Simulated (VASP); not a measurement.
# Li3Au in VASP: further runs

The runs below take Li3Au through single point, with PBEsol.

All numbers are computed with VASP 6.6.1; they aren't measurements. Logs are shortened: lines on timing, memory, paths and dates and some standing lists are left out, and cuts for length are marked.

### 1 The cell of the first run

The cell holds a slab with vacuum, 12 atoms: a = 4.397 Å, b = 4.397 Å, c = 24.873 Å, α = 90.00°, β = 90.00°, γ = 120.00°.

### 2 Single point, PBEsol

The input, INCAR:

```
PREC = Accurate ; ENCUT = 520
EDIFF = 1E-7 ; ISMEAR = 0
SIGMA = 0.1 ; LREAL = F
LASPH = T ; NELM = 80
ALGO = Normal ; ISIF = 2
LWAVE = F ; LCHARG = T
LDIPOL = T ; IDIPOL = 3
DIPOL = 0.5 0.5 0.500 ; GGA = PS
LELF = T ; LVHAR = T
LVACPOTAV = T ; NBANDS = 42
```

The input, KPOINTS:

```
Automatic mesh
0
Gamma
  9 9 3
```

The input, POSCAR:

```
Li3Au
1.0
    4.3970540107      0.0000000000      0.0000000000
   -2.1985270053      3.8079604750      0.0000000000
    0.0000000000      0.0000000000     24.8729938061
Li Au
9 3
Direct
    0.3333333333      0.6666666667      0.3015318565
    0.0000000000      0.0000000000      0.3376169735
    0.3333333333      0.6666666667      0.4097872075
    0.0000000000      0.0000000000      0.4458723245
    0.6666666667      0.3333333333      0.4819574415
    0.0000000000      0.0000000000      0.5541276755
    0.6666666667      0.3333333333      0.5902127925
    0.3333333333      0.6666666667      0.6262979095
    0.6666666667      0.3333333333      0.6984681435
    0.6666666667      0.3333333333      0.3737020905
    0.3333333333      0.6666666667      0.5180425585
    0.0000000000      0.0000000000      0.6623830265
```

Potentials or basis: VASP PAW PBE potentials, release 64 (Li_sv, Au).

Launch:

```bash
$ cat potpaw_PBE.64/Li_sv/POTCAR potpaw_PBE.64/Au/POTCAR > POTCAR
$ mpirun -np 1 vasp_std > vasp.out
```

OUTCAR:

```text
PREC = Accurate
   ENCUT = 520
   EDIFF = 1E-7
   ISMEAR = 0
   LREAL = F
   LASPH = T
   NELM = 80
   ISIF = 2
   GGA = PS

 ion  position               nearest neighbor table
   1  0.333  0.667  0.302-
   2  0.000  0.000  0.338-  10 2.69  10 2.69  10 2.69
   3  0.333  0.667  0.410-  10 2.69  10 2.69  11 2.69  10 2.69
   4  0.000  0.000  0.446-
   5  0.667  0.333  0.482-  11 2.69  11 2.69  10 2.69  11 2.69
   6  0.000  0.000  0.554-  11 2.69  11 2.69  11 2.69  12 2.69
   7  0.667  0.333  0.590-
   8  0.333  0.667  0.626-  12 2.69  12 2.69  12 2.69  11 2.69
   9  0.667  0.333  0.698-  12 2.69  12 2.69  12 2.69
  10  0.667  0.333  0.374-   3 2.69   2 2.69   3 2.69   2 2.69   2 2.69   5 2.69   3 2.69
  11  0.333  0.667  0.518-   5 2.69   6 2.69   5 2.69   6 2.69   6 2.69   3 2.69   8 2.69   5 2.69

  12  0.000  0.000  0.662-   8 2.69   9 2.69   8 2.69   9 2.69   9 2.69   8 2.69   6 2.69

  LATTYP: Found a hexagonal cell.
 ALAT       =     4.3970540107
 C/A-ratio  =     5.6567405689

  Lattice vectors:

 A1 = (   4.3970540107,   0.0000000000,   0.0000000000)
 A2 = (  -2.1985270053,   3.8079604750,   0.0000000000)
 A3 = (   0.0000000000,   0.0000000000,  24.8729938061)

Analysis of symmetry for initial positions (statically):
=====================================================================
 Subroutine PRICEL returns:
 Original cell was already a primitive cell.

 Routine SETGRP: Setting up the symmetry group for a
 hexagonal supercell.

 Subroutine GETGRP returns: Found  6 space group operations
 (whereof  6 operations were pure point group operations)
 out of a pool of 24 trial point group operations.

The static configuration has the point symmetry C_3v.

Analysis of symmetry for dynamics (positions and initial velocities):
=====================================================================
 Subroutine PRICEL returns:
 Original cell was already a primitive cell.

 Routine SETGRP: Setting up the symmetry group for a
 hexagonal supercell.

 Subroutine GETGRP returns: Found  6 space group operations
 (whereof  6 operations were pure point group operations)
 out of a pool of 24 trial point group operations.

The dynamic configuration has the point symmetry C_3v.

 Subroutine INISYM returns: Found  6 space group operations
 (whereof  6 operations are pure point group operations),
 and found     1 'primitive' translations

----------------------------------------------------------------------------------------

                                     Primitive cell

  volume of cell :     416.4686

  direct lattice vectors                    reciprocal lattice vectors
     4.397054011  0.000000000  0.000000000     0.227424998  0.131303884  0.000000000
    -2.198527005  3.807960475  0.000000000     0.000000000  0.262607768  0.000000000
     0.000000000  0.000000000 24.872993806     0.000000000  0.000000000  0.040204248

  length of vectors
     4.397054011  4.397054011 24.872993806     0.262607768  0.262607768  0.040204248

  position of ions in fractional coordinates (direct lattice)
     0.333333333  0.666666667  0.301531856
     0.000000000  0.000000000  0.337616973
     0.333333333  0.666666667  0.409787208
     0.000000000  0.000000000  0.445872325
     0.666666667  0.333333333  0.481957442
     0.000000000  0.000000000  0.554127675
     0.666666667  0.333333333  0.590212792
     0.333333333  0.666666667  0.626297910
     0.666666667  0.333333333  0.698468144
     0.666666667  0.333333333  0.373702090
     0.333333333  0.666666667  0.518042558
     0.000000000  0.000000000  0.662383027

  ion indices of the primitive-cell ions
   primitive index   ion index
                 1           1
                 2           2
                 3           3
                 4           4
                 5           5
                 6           6
                 7           7
                 8           8
                 9           9
                10          10
                11          11
                12          12

----------------------------------------------------------------------------------------

 KPOINTS: Automatic mesh

Automatic generation of k-mesh.
 Grid dimensions read from file:
 generate k-points for:    9    9    3

 Generating k-lattice:

  Cartesian coordinates                     Fractional coordinates (reciprocal lattice)
     0.025269444  0.014589320  0.000000000     0.111111111  0.000000000  0.000000000
     0.000000000  0.029178641  0.000000000     0.000000000  0.111111111  0.000000000
     0.000000000  0.000000000  0.013401416     0.000000000  0.000000000  0.333333333

  Length of vectors
     0.029178641  0.029178641  0.013401416

  Shift w.r.t. Gamma in fractional coordinates (k-lattice)
     0.000000000  0.000000000  0.000000000

 Subroutine IBZKPT returns following result:
 ===========================================

 Found     31 irreducible k-points:

 Following reciprocal coordinates:
            Coordinates               Weight
  0.000000  0.000000  0.000000      1.000000
  0.111111  0.000000  0.000000      6.000000
  0.222222  0.000000  0.000000      6.000000
  0.333333 -0.000000  0.000000      6.000000
  0.444444  0.000000  0.000000      6.000000
  0.111111  0.111111  0.000000      6.000000
[... 16 lines left out ...]
  0.222222  0.111111  0.333333     12.000000
 -0.111111  0.333333  0.333333     12.000000
 [... further k-points ...]
   k-points           NKPTS =     31   k-points in BZ     NKDIM =     31   number of bands    NBANDS=     42
   number of dos      NEDOS =    301   number of ions     NIONS =     12
   total plane-waves  NPLWV = 248832
   dimension x,y,z NGX =    36 NGY =   36 NGZ =  192
   dimension x,y,z NGXF=    72 NGYF=   72 NGZF=  384
   ions per type =               9   3
   NGX,Y,Z   is equivalent  to a cutoff of  13.61, 13.61, 12.83 a.u.
   NGXF,Y,Z  is equivalent  to a cutoff of  27.22, 27.22, 25.67 a.u.
 SYSTEM =  unknown system
   PREC   = accura    normal or accurate (medium, high low for compatibility)
   ISTART =      0    job   : 0-new  1-cont  2-samecut
   ICHARG =      2    charge: 1-file 2-atom 10-const
   ISPIN  =      1    spin polarized calculation?
   LNONCOLLINEAR =      F non collinear calculations
   LSORBIT =      F    spin-orbit coupling
   LASPH  =      T    aspherical Exc in radial PAW
   ENCUT  =  520.0 eV  38.22 Ry    6.18 a.u.   8.18  8.18 46.25*2*pi/ulx,y,z
   NELM   =     80;   NELMIN=  2; NELMDL= -5     # of ELM steps
   EDIFF  = 0.1E-06   stopping-criterion for ELM
   LREAL  =      F    real-space projection
   EDIFFG = 0.1E-05   stopping-criterion for IOM
   NSW    =      0    number of steps for IOM
   IBRION =     -1    ionic relax: 0-MD 1-quasi-New 2-CG
   NFREE  =      0    steps in history (QN), initial steepest desc. (CG)
   ISIF   =      2    stress and relaxation
   ISYM   =      2    0-nonsym 1-usesym 2-fastsym
   POTIM  = 0.5000    time-step for ionic-motion
   TEBEG  =    0.0;   TEEND  =   0.0 temperature during run
   PSTRESS=    0.0 pullay stress
   NELECT =      60.0000    total number of electrons
   NUPDOWN=      -1.0000    fix difference up-down
   EMIN   =  10.00;   EMAX   =-10.00  energy-range for DOS
   EFERMI =   0.00;   METHOD = LEGACY
   ISMEAR =     0;   SIGMA  =   0.10  broadening in eV -4-tet -1-fermi 0-gaus
   EFERMI_NEDOS =   21; number of points for ismear=-14 and -15
   IALGO  =     38    algorithm
   IMIX   =      4    mixing-type and parameters
     AMIX     =   0.40;   BMIX     =  1.00
     AMIX_MAG =   1.60;   BMIX_MAG =  1.00
  volume/ion in A,a.u.               =      34.71       234.21
  Fermi-wavevector in a.u.,A,eV,Ry     =   0.858218  1.621798 10.021219  0.736539
  Thomas-Fermi vector in A             =   1.975390
   LORBIT       =      0    0 simple, 1 ext, 2 COOP (PROOUT), +10 PAW based schemes
   GGA     = PS    functional components
   LHFCALC =     F    Hartree Fock is set to
   AEXX    =    0.0000 exact exchange contribution
   IVDW    =     0    specifies the selected vdW correction
   LEPSILON=     F    determine dielectric tensor
   LRPA    =     F    only Hartree local field effects (RPA)
 non-spin polarized calculation
 Gauss-broadening in eV      SIGMA  =   0.10
  energy-cutoff  :      520.00
  volume of cell :      416.47
 maximum number of plane-waves:     11258
 NGX is ok and might be reduce to    36
   NGX = 17   NGY = 17   NGZ = 93

 dipolmoment           0.000000      0.000000     -0.011613 electrons x Angstroem

 number of electron      60.0000032 magnetization

 dipolmoment           0.000000      0.000000      0.005706 electrons x Angstroem

 Free energy of the ion-electron system (eV)
  ---------------------------------------------------
  ext. energy  EPLUGINS =         0.00000000
  ---------------------------------------------------
  free energy    TOTEN  =       -32.32977799 eV

  energy without entropy =      -32.30802159  energy(sigma->0) =      -32.31889979

 E-fermi :  -0.1235     XC(G=0):  -4.8332

 val. band max:       -0.1758989771   @ k =   0.0000   0.2222   0.3333
 cond. band min:      -0.0951655923   @ k =   0.4444   0.0000   0.3333
 fundamental gap:      0.0807333849
 Fermi energy:        -0.1235114893

 k-point     1 :       0.0000    0.0000    0.0000
  band No.  band energies     occupation
      1     -46.7866      2.00000
      2     -46.1474      2.00000
      3     -45.8064      2.00000
      4     -45.6977      2.00000
      5     -45.6836      2.00000
      6     -45.2747      2.00000
[... 34 lines left out ...]
     41       4.7878      0.00000
     42       4.7878      0.00000
[... 994 lines left out ...]
      2     -46.1473      2.00000
      3     -45.8056      2.00000
      4     -45.6971      2.00000
      5     -45.6835      2.00000
      6     -45.2748      2.00000
[... 34 lines left out ...]
     41       4.6641      0.00000
     42       4.9327      0.00000

 [... further k-points ...]

------------------------ aborting loop because EDIFF is reached ----------------------------------------

  FORCE on cell =-STRESS in cart. coord.  units (eV):
  Direction    XX          YY          ZZ          XY          YZ          ZX
  --------------------------------------------------------------------------------------
  -------------------------------------------------------------------------------------
  Total       -1.5943299     -1.5943299     -0.4264699     -0.0000000      0.0000000      0.0000000
  in kB       -6.1334734     -6.1334734     -1.6406526     -0.0000000      0.0000000      0.0000000
  external PRESSURE =      -4.6358665 kB  Pullay stress =       0.0000000 kB

 VOLUME and BASIS-vectors are now :
 -----------------------------------------------------------------------------
  energy-cutoff  :      520.00
  volume of cell :      416.47
      direct lattice vectors                 reciprocal lattice vectors
     4.397054011  0.000000000  0.000000000     0.227424998  0.131303884  0.000000000
    -2.198527005  3.807960475  0.000000000     0.000000000  0.262607768  0.000000000
     0.000000000  0.000000000 24.872993806     0.000000000  0.000000000  0.040204248

 POSITION                                       TOTAL-FORCE (eV/Angst)
 -----------------------------------------------------------------------------------
     -0.00000      2.53864      7.50000         0.000000     -0.000000     -0.022074
      0.00000      0.00000      8.39754         0.000000     -0.000000      0.275429
     -0.00000      2.53864     10.19263        -0.000000      0.000000      0.009411
      0.00000      0.00000     11.09018         0.000000      0.000000      0.015051
      2.19853      1.26932     11.98772        -0.000000     -0.000000     -0.026456
      0.00000      0.00000     13.78281        -0.000000      0.000000      0.044047
      2.19853      1.26932     14.68036        -0.000000      0.000000     -0.044350
     -0.00000      2.53864     15.57790         0.000000      0.000000      0.341095
      2.19853      1.26932     17.37299        -0.000000      0.000000      0.269212
      2.19853      1.26932      9.29509        -0.000000      0.000000     -0.265221
     -0.00000      2.53864     12.88527         0.000000     -0.000000     -0.009737
      0.00000      0.00000     16.47545        -0.000000      0.000000     -0.586409
 -----------------------------------------------------------------------------------
    total drift:                               -0.000000     -0.000000      0.000468

  FREE ENERGIE OF THE ION-ELECTRON SYSTEM (eV)
  ---------------------------------------------------
  free  energy   TOTEN  =       -32.3297779853 eV

  energy  without entropy=      -32.3080215886  energy(sigma->0) =      -32.31889979

 vacuum level on the upper side and lower side of the slab         3.110         3.048
```

It took 18 min on 1 thread of Intel Xeon 8259CL, shared host; peak memory 0.78 GiB.

Results:

```yaml
Free_energy: -32.3298 eV
Largest_force: 0.586 eV/Å
Band_gap_on_the_k_mesh: zero (bands 30 and 31 overlap by 1.27 eV)
```

Forces on the atoms (eV/Å):
```
Li   0.000  0.000 -0.022
Li   0.000  0.000  0.275
Li   0.000  0.000  0.009
Li   0.000  0.000  0.015
Li   0.000  0.000 -0.026
Li   0.000  0.000  0.044
Li   0.000  0.000 -0.044
Li   0.000  0.000  0.341
Li   0.000  0.000  0.269
Au   0.000  0.000 -0.265
Au   0.000  0.000 -0.010
Au   0.000  0.000 -0.586
```

Caveat: the cutoff is under 1.25 times the usual one of these potentials, so pressure, stress and relaxed cells hold a basis-set (Pulay) error; the PAW data sets were made with another functional, which shifts forces and pressure a little; spin-orbit coupling is left out, which moves the levels of the heavy elements.

(Part 1 of 2 ends here.)

The gap in the log of VASP goes by the Fermi energy; the results here count the filled bands.